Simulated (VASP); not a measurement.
# What goes wrong when LaC2 is relaxed with a bad input, part 2 of 2

Some relaxations of LaC2 get a fault in the input on purpose. Which of them show, and how? The starting structure is a measured crystal structure from the Crystallography Open Database. The first relaxation on each setting starts from this cell expanded by 3 % in volume.

VASP 6.6.1.

Results so far: reference 16.46 Å³ an atom; a leftover external pressure of 100 kbar 15.13 Å³ an atom.

## (5) Relaxation with a functional's name that the tag doesn't take

Level of this step: the functional as typed; plane waves and PAW (La, C) (VASP).

A slip made on purpose: a functional's name that the tag doesn't take. Against step 2 the input has GGA = PBESOL (also changed: NELM).

INCAR

```
SYSTEM = LaC2
PREC = Accurate
ENCUT = 520
EDIFF = 1E-06
NELM = 60
ISMEAR = 1
SIGMA = 0.15
LREAL = .FALSE.
ALGO = Normal
GGA = PBESOL
NBANDS = 15
LORBIT = 11
LWAVE = .FALSE.
LCHARG = .FALSE.
KPAR = 4
IBRION = 2
NSW = 50
ISIF = 3
EDIFFG = -0.006
```

POSCAR

```
LaC2
1.0
   -1.9864765142      1.9864765142      3.3185367695
    1.9864765142     -1.9864765142      3.3185367695
    1.9864765142      1.9864765142     -3.3185367695
La C
1 2
Direct
    0.0000000000      0.0000000000      0.0000000000
    0.5970000000      0.5970000000      0.0000000000
    0.4030000000      0.4030000000      0.0000000000
```

KPOINTS

```
Automatic mesh
0
Gamma
12 12 12
0 0 0
```

PAW data sets: La and C (PBE family, release 64).

The run is started by

```console
mpirun -np 4 vasp_std
```

The log of the run:

```text
[banner, memory and clock lines left out]
running    4 mpi-ranks, on    1 nodes
[...]
|                                                                             |
|     EEEEEEE  RRRRRR   RRRRRR   OOOOOOO  RRRRRR      ###     ###     ###     |
|     E        R     R  R     R  O     O  R     R     ###     ###     ###     |
|     E        R     R  R     R  O     O  R     R     ###     ###     ###     |
|     EEEEE    RRRRRR   RRRRRR   O     O  RRRRRR       #       #       #      |
|     E        R   R    R   R    O     O  R   R                               |
|     E        R    R   R    R   O     O  R    R      ###     ###     ###     |
|     EEEEEEE  R     R  R     R  OOOOOOO  R     R     ###     ###     ###     |
|                                                                             |
|     Error: One of the selected functionals does not exist.                  |
|                                                                             |
|       ---->  I REFUSE TO CONTINUE WITH THIS SICK JOB ... BYE!!! <----       |
|                                                                             |

1
1
1
1
```

Run time: 4.2 s. Hardware: 4 MPI ranks of Intel Xeon Platinum 8488C (Sapphire Rapids), shared host.

VASP stopped with this message: “Error: One of the selected functionals does not exist”.

## (6) Relaxation with a k mesh far too coarse

A slip made on purpose: a k mesh far too coarse. Against step 2 the input has a 2×2×2 mesh (also changed: NELM, NCORE and KPAR).

INCAR: that of step 5 with these lines changed.

```diff
@@ -9,3 +9,3 @@
 ALGO = Normal
-GGA = PBESOL
+GGA = PS
 NBANDS = 15
@@ -14,3 +14,3 @@
 LCHARG = .FALSE.
-KPAR = 4
+NCORE = 4
 IBRION = 2
```

POSCAR is that of step 5.

KPOINTS

```
Automatic mesh
0
Gamma
2 2 2
0 0 0
```

The run is started by

```console
mpirun -np 4 vasp_std
```

The log of the run:

```text
[banner, memory and clock lines left out]
running    4 mpi-ranks, on    1 nodes
[...]
[... a notice as in an earlier step ...]

 LDA part: xc-table for (Slater+PW92), standard interpolation
 POSCAR, INCAR and KPOINTS ok, starting setup
[...]
entering main loop
       N       E                     dE             d eps       ncg     rms          rms(c)
DAV:   1     0.159255405834E+03    0.15926E+03   -0.73681E+03   120   0.173E+03
DAV:   2    -0.199392575597E+01   -0.16125E+03   -0.14953E+03   166   0.256E+02
DAV:   3    -0.267753300693E+02   -0.24781E+02   -0.24204E+02   209   0.121E+02
DAV:   4    -0.277285613787E+02   -0.95323E+00   -0.95281E+00   181   0.236E+01
[...]
DAV:  12    -0.252763160748E+02   -0.32805E-06   -0.13645E-04   210   0.112E-01    0.119E-02
DAV:  13    -0.252763149012E+02    0.11736E-05   -0.13420E-05   194   0.283E-02    0.499E-03
DAV:  14    -0.252763144758E+02    0.42538E-06   -0.17468E-06   130   0.159E-02
   1 F= -.25276314E+02 E0= -.25272788E+02  d E =-.252763E+02
[... from here on, the cycles between the ionic steps are left out ...]
   2 F= -.25286596E+02 E0= -.25283070E+02  d E =-.102817E-01
   3 F= -.25318007E+02 E0= -.25314481E+02  d E =-.416929E-01
   4 F= -.25237404E+02 E0= -.25233907E+02  d E =0.806034E-01
   5 F= -.25326723E+02 E0= -.25323197E+02  d E =-.871546E-02
   6 F= -.25326725E+02 E0= -.25323198E+02  d E =-.871727E-02
   7 F= -.25327214E+02 E0= -.25323688E+02  d E =-.489611E-03
   8 F= -.25327254E+02 E0= -.25323728E+02  d E =-.529362E-03
   9 F= -.25327254E+02 E0= -.25323728E+02  d E =-.529522E-03
  10 F= -.25327167E+02 E0= -.25323641E+02  d E =0.872989E-04
  11 F= -.25327267E+02 E0= -.25323740E+02  d E =-.125053E-04
  12 F= -.25327266E+02 E0= -.25323740E+02  d E =-.122116E-04
  13 F= -.25327266E+02 E0= -.25323740E+02  d E =-.121984E-04
  14 F= -.25327273E+02 E0= -.25323747E+02  d E =-.698721E-05
 trial-energy change:   -0.000007  1 .order   -0.000008   -0.000015   -0.000001
 step:   0.5417(harm=  0.5417)  dis= 0.00020  next Energy=   -25.327274 (dE=-0.779E-05)
 reached required accuracy - stopping structural energy minimisation
```

Elapsed: 9 s, on 4 MPI ranks; peak memory 0.51 GiB; 27 s of CPU time.

OUTCAR, selected parts (step 6):

```text
  Total       -0.0013873     -0.0013873     -0.0026943      0.0000000     -0.0000000      0.0000000
  in kB       -0.0448593     -0.0448593     -0.0871208      0.0000000     -0.0000000      0.0000000
  external PRESSURE =      -0.0589465 kB  Pullay stress =       0.0000000 kB

 POSITION                                       TOTAL-FORCE (eV/Angst)
 -----------------------------------------------------------------------------------
      0.00000      0.00000      0.00000         0.000000      0.000000      0.000000
      1.95118      1.95118      0.64295        -0.000000     -0.000000     -0.000632
      0.00000      0.00000      2.61073         0.000000      0.000000      0.000632
 -----------------------------------------------------------------------------------
    total drift:                                0.000000      0.000000     -0.000000

  FREE ENERGIE OF THE ION-ELECTRON SYSTEM (eV)
  ---------------------------------------------------
  free  energy   TOTEN  =       -25.3272733408 eV

  energy  without entropy=      -25.3166948039  energy(sigma->0) =      -25.32374716

[... 1 part as in an earlier step ...]

[... 3 further parts left out ...]
[key lines of the parts left out:]
E-fermi :   7.2722
```

With a k mesh far too coarse the cell ends at 16.516 Å³ an atom, +0.31 % from the reference, a by +0.3 % and c by -0.3 %; the bulk modulus is 100.1 GPa against 98.9 GPa.

## (7) The runs compared

| run | ended | volume (Å³/atom) | change (%) | bulk modulus (GPa) | pressure left (GPa) | core minutes |
| --- | --- | --- | --- | --- | --- | --- |
| reference | converged | 16.465 | - | 98.9 | -0.01 | 15.4 |
| a loose electronic threshold | not converged | - | - | - | - | 9.2 |
| a leftover external pressure of 100 kbar | converged | 15.132 | -8.09 | - | 10.03 | 8.33 |
| a functional's name that the tag doesn't take | stopped by VASP | - | - | - | - | 0.28 |
| a k mesh far too coarse | converged | 16.516 | 0.31 | 100.1 | -0.01 | 0.6 |

Core minutes are wall time times ranks, summed over the relaxations behind a row (those for a bulk modulus apart), on shared hosts.

## (8) Results

* volume of the reference: 16.46 Å³/atom
* volume against the reference, a leftover external pressure of 100 kbar: -8.09 %
* volume against the reference, a k mesh far too coarse: +0.31 %
* run with a loose electronic threshold: not converged
* run with a functional's name that the tag doesn't take: stopped by VASP

VASP stopped by itself in the run with a functional's name that the tag doesn't take. The run with a loose electronic threshold didn't converge. Finished, but with signs in the output that stand out against the reference: a leftover external pressure of 100 kbar, with the volume changed by -8.1 % (signs: the Pulay stress that OUTCAR prints, which here is the typed pressure). Finished, and of the signs looked for here (warnings, stress, forces, entropy, moments, translations away from zero, imaginary modes) none stands out against the reference by the marks set here, though the cell is off: a k mesh far too coarse, with the volume changed by +0.3 %, a by +0.3 % and c by -0.3 %. The reference was restarted once and the runs with a slip weren't, so their cells may not have settled fully. Further runs on this material are not shown.

[Lines on the potential files, build, host, timing and source positions are cut from VASP's logs without a mark.]

[Logs are printed without paths, hosts, clocks, repeated set-up lines and the standing remarks that a program may print on its own settings, such as how far it seeks lower states.]

[Hosts, paths, dates, database ids (printed as entryN), source tags and the programs' standing remarks are cut or masked in the printed files.]
